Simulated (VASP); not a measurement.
# LaTe (Fm-3m) in VASP: notebook, part 2 of 2

VASP 6.6.1. Earlier steps stand in the parts before.

### Step 3. Single point, PBE

Contents of INCAR:

```
SYSTEM = LaTe
PREC     = Accurate       ! precision mode
ENCUT    = 520            ! plane-wave cutoff, eV
EDIFF    = 1E-6           ! SCF threshold, eV
ISMEAR   = 0              ! smearing method
SIGMA    = 0.02           ! smearing width, eV
LREAL    = .False.        ! projectors in reciprocal space
LASPH    = .True.         ! aspherical terms in the spheres
NELM     = 80             ! most SCF steps
ALGO     = Fast           ! electronic algorithm
ISIF     = 2              ! what is computed and relaxed
LWAVE    = .False.        ! write WAVECAR
LCHARG   = .False.        ! write CHGCAR
GGA      = PE             ! functional
```

Contents of KPOINTS:

```
regular mesh
0
Gamma
  7 7 7
  0 0 0
```

Contents of POSCAR:

```
LaTe
1.0
    0.0000000000      3.2180000000      3.2180000000
    3.2180000000      0.0000000000      3.2180000000
    3.2180000000      3.2180000000      0.0000000000
La Te
1 1
Direct
    0.0000000000      0.0000000000      0.0000000000
    0.5000000000      0.5000000000      0.5000000000
```

Potentials or basis: VASP PAW PBE potentials, release 64 (La, Te).

Launch:

```
> cat potpaw_PBE.64/La/POTCAR potpaw_PBE.64/Te/POTCAR > POTCAR
> mpirun -np 1 vasp_std > vasp.out
```

OUTCAR:

```text
SYSTEM = LaTe
   PREC = Accurate
   ENCUT = 520
   EDIFF = 1E-6
   ISMEAR = 0
   LREAL = .False.
   LASPH = .True.
   NELM = 80
   ISIF = 2
   GGA = PE

 ion  position               nearest neighbor table
   1  0.000  0.000  0.000-   2 3.22   2 3.22   2 3.22   2 3.22   2 3.22   2 3.22
   2  0.500  0.500  0.500-   1 3.22   1 3.22   1 3.22   1 3.22   1 3.22   1 3.22

  LATTYP: Found a face centered cubic cell.
 ALAT       =     6.4360000000

  Lattice vectors:

 A1 = (   0.0000000000,   3.2180000000,   3.2180000000)
 A2 = (   3.2180000000,   0.0000000000,   3.2180000000)
 A3 = (   3.2180000000,   3.2180000000,   0.0000000000)

Analysis of symmetry for initial positions (statically):
=====================================================================
 Subroutine PRICEL returns:
 Original cell was already a primitive cell.

 Routine SETGRP: Setting up the symmetry group for a
 face centered cubic supercell.

 Subroutine GETGRP returns: Found 48 space group operations
 (whereof 48 operations were pure point group operations)
 out of a pool of 48 trial point group operations.

The static configuration has the point symmetry O_h .

Analysis of symmetry for dynamics (positions and initial velocities):
=====================================================================
 Subroutine PRICEL returns:
 Original cell was already a primitive cell.

 Routine SETGRP: Setting up the symmetry group for a
 face centered cubic supercell.

 Subroutine GETGRP returns: Found 48 space group operations
 (whereof 48 operations were pure point group operations)
 out of a pool of 48 trial point group operations.

The dynamic configuration has the point symmetry O_h .

 Subroutine INISYM returns: Found 48 space group operations
 (whereof 48 operations are pure point group operations),
 and found     1 'primitive' translations

----------------------------------------------------------------------------------------

                                     Primitive cell

  volume of cell :      66.6482

[... 115 lines left out ...]
 RMM-DIIS sequential band-by-band and
 Gauss-broadening in eV      SIGMA  =   0.02
  energy-cutoff  :      520.00
  volume of cell :       66.65
 maximum number of plane-waves:      1814
 NGX is ok and might be reduce to    36
   NGX = 17   NGY = 17   NGZ = 17

 number of electron      16.9999999 magnetization

 Free energy of the ion-electron system (eV)
  ---------------------------------------------------
  ext. energy  EPLUGINS =         0.00000000
  ---------------------------------------------------
  free energy    TOTEN  =       -11.19973162 eV

  energy without entropy =      -11.19890696  energy(sigma->0) =      -11.19931929

 E-fermi :   8.4666     XC(G=0):  -9.5484

 val. band max:        8.3987010145   @ k =   0.1429   0.0000   0.0000
 cond. band min:       8.4691463528   @ k =   0.4286   0.1429   0.0000
 fundamental gap:      0.0704453383
 Fermi energy:         8.4665591673

 k-point     1 :       0.0000    0.0000    0.0000
  band No.  band energies     occupation
      1     -25.1069      2.00000
      2      -8.7695      2.00000
      3      -8.7695      2.00000
      4      -8.7695      2.00000
      5      -3.9532      2.00000
      6       6.0516      2.00000
      7       6.0516      2.00000
      8       6.0516      2.00000
      9       8.3574      2.00000
     10       8.3575      2.00000
     11       8.3585      2.00000
     12       9.4259      0.00000
[... 271 lines left out ...]
 k-point    20 :      -0.2857    0.4286    0.1429
  band No.  band energies     occupation
      1     -25.0774      2.00000
      2      -9.0127      2.00000
      3      -8.9833      2.00000
      4      -8.8761      2.00000
      5      -3.2925      2.00000
      6       4.2380      2.00000
      7       4.7953      2.00000
      8       4.8716      2.00000
      9       8.5508      0.00000
     10       9.1369      0.00000
     11       9.6457      0.00000
     12       9.7005      0.00000

------------------------ aborting loop because EDIFF is reached ----------------------------------------

  FORCE on cell =-STRESS in cart. coord.  units (eV):
  Direction    XX          YY          ZZ          XY          YZ          ZX
  --------------------------------------------------------------------------------------
  -------------------------------------------------------------------------------------
  Total        0.5349077      0.5349077      0.5349077      0.0000000      0.0000000      0.0000000
  in kB       12.8588261     12.8588261     12.8588261      0.0000000      0.0000000      0.0000000
  external PRESSURE =      12.8588261 kB  Pullay stress =       0.0000000 kB

 VOLUME and BASIS-vectors are now :
 -----------------------------------------------------------------------------
  energy-cutoff  :      520.00
  volume of cell :       66.65
      direct lattice vectors                 reciprocal lattice vectors
     0.000000000  3.218000000  3.218000000    -0.155376010  0.155376010  0.155376010
     3.218000000  0.000000000  3.218000000     0.155376010 -0.155376010  0.155376010
     3.218000000  3.218000000  0.000000000     0.155376010  0.155376010 -0.155376010

 POSITION                                       TOTAL-FORCE (eV/Angst)
 -----------------------------------------------------------------------------------
      0.00000      0.00000      0.00000        -0.000000      0.000000     -0.000000
      3.21800      3.21800      3.21800         0.000000     -0.000000      0.000000
 -----------------------------------------------------------------------------------
    total drift:                                0.000000      0.000000      0.000000

  FREE ENERGIE OF THE ION-ELECTRON SYSTEM (eV)
  ---------------------------------------------------
  free  energy   TOTEN  =       -11.1997316234 eV

  energy  without entropy=      -11.1989069565  energy(sigma->0) =      -11.19931929
```

OSZICAR:

```text
N       E                     dE             d eps       ncg     rms          rms(c)
DAV:   1     0.155052515450E+03    0.15505E+03   -0.59179E+03   480   0.168E+03
DAV:   2     0.308962422033E+01   -0.15196E+03   -0.14940E+03   704   0.250E+02
DAV:   3    -0.981220037970E+01   -0.12902E+02   -0.12726E+02   648   0.115E+02
[... 36 lines left out ...]
RMM:  40    -0.111997296221E+02   -0.43974E-06   -0.12244E-05   476   0.286E-02    0.809E-03
RMM:  41    -0.111997298708E+02   -0.24866E-06   -0.11848E-05   477   0.273E-02    0.460E-03
RMM:  42    -0.111997302486E+02   -0.37782E-06   -0.11038E-05   472   0.315E-02    0.243E-03
RMM:  43    -0.111997309066E+02   -0.65806E-06   -0.10208E-05   463   0.314E-02    0.126E-03
RMM:  44    -0.111997316234E+02   -0.71673E-06   -0.88393E-06   452   0.284E-02
   1 F= -.11199732E+02 E0= -.11199319E+02  d E =-.824667E-03
```

Wall time 68 s (1 thread of Intel Xeon Platinum 8375C at 2.90GHz (Ice Lake), shared host); peak memory 0.22 GiB.

Results:

| Quantity | Value |
| --- | --- |
| Free energy | -11.1997 eV |
| Pressure | 1.3 GPa |
| Band gap on the k mesh | none (metal or under the smearing width) |

The run has no spin-orbit coupling, so splittings on La, Te are missing.

### Step 4. Single point, PBE

Contents of INCAR:

```
SYSTEM = LaTe
PREC = Accurate
ENCUT = 520
EDIFF = 1E-6
ISMEAR = 0
SIGMA = 0.018000000000000002
LREAL = .False.
LASPH = .True.
NELM = 80
ALGO = Normal
ISIF = 2
LWAVE = .False.
LCHARG = .False.
GGA = PE
NBANDS = 16
```

KPOINTS is that of step 3.

POSCAR is that of step 3.

Launch:

```
> cat potpaw_PBE.64/La/POTCAR potpaw_PBE.64/Te/POTCAR > POTCAR
> mpirun -np 1 vasp_std > vasp.out
```

It took 16 s on 1 thread of AMD EPYC 9R45 (Zen 5), shared host; peak memory 0.19 GiB.

The run converged. Its results:

```
Free energy            : -11.1997 eV
Pressure               : 1.3 GPa
Band gap on the k mesh : none (metal or under the smearing width)
```

Levels at points of the mesh, in eV from the Fermi level:
```csv
k point,band 7,band 8,band 9,band 10,band 11,band 12
"(0.00, 0.00, 0.00)",-2.42,-2.42,-0.11,-0.11,-0.11,0.54
```

The run has no spin-orbit coupling, so splittings on La, Te are missing.

### Step 5. For comparison

An earlier run on the cell as given: functional PBE; potentials or basis VASP PAW PBE potentials, release 64 (La, Te); cutoff 520 eV; k mesh 7 × 7 × 7; occupations fermi-dirac, width 0.05 eV; no spin polarisation.

* Pressure: 1.3 GPa
* Band gap on the k mesh: none (metal or under the smearing width)

### Step 6. Summary

```tsv
smearing	gap on the mesh (eV)	pressure (GPa)
gaussian 0.023 eV	none	1.3
gaussian 0.02 eV	none	1.3
gaussian 0.018 eV	none	1.3
fermi-dirac 0.05 eV	none	1.3
```

Alike in all rows: task single point; level PBE; potentials or basis VASP PAW PBE potentials, release 64 (La, Te); no spin polarisation; cell as given; k mesh 7 × 7 × 7; cutoff (eV) 520.

Every run on the cell as given and a fine mesh finds a metal.

Absolute energies hang on the potentials; compare differences alone.
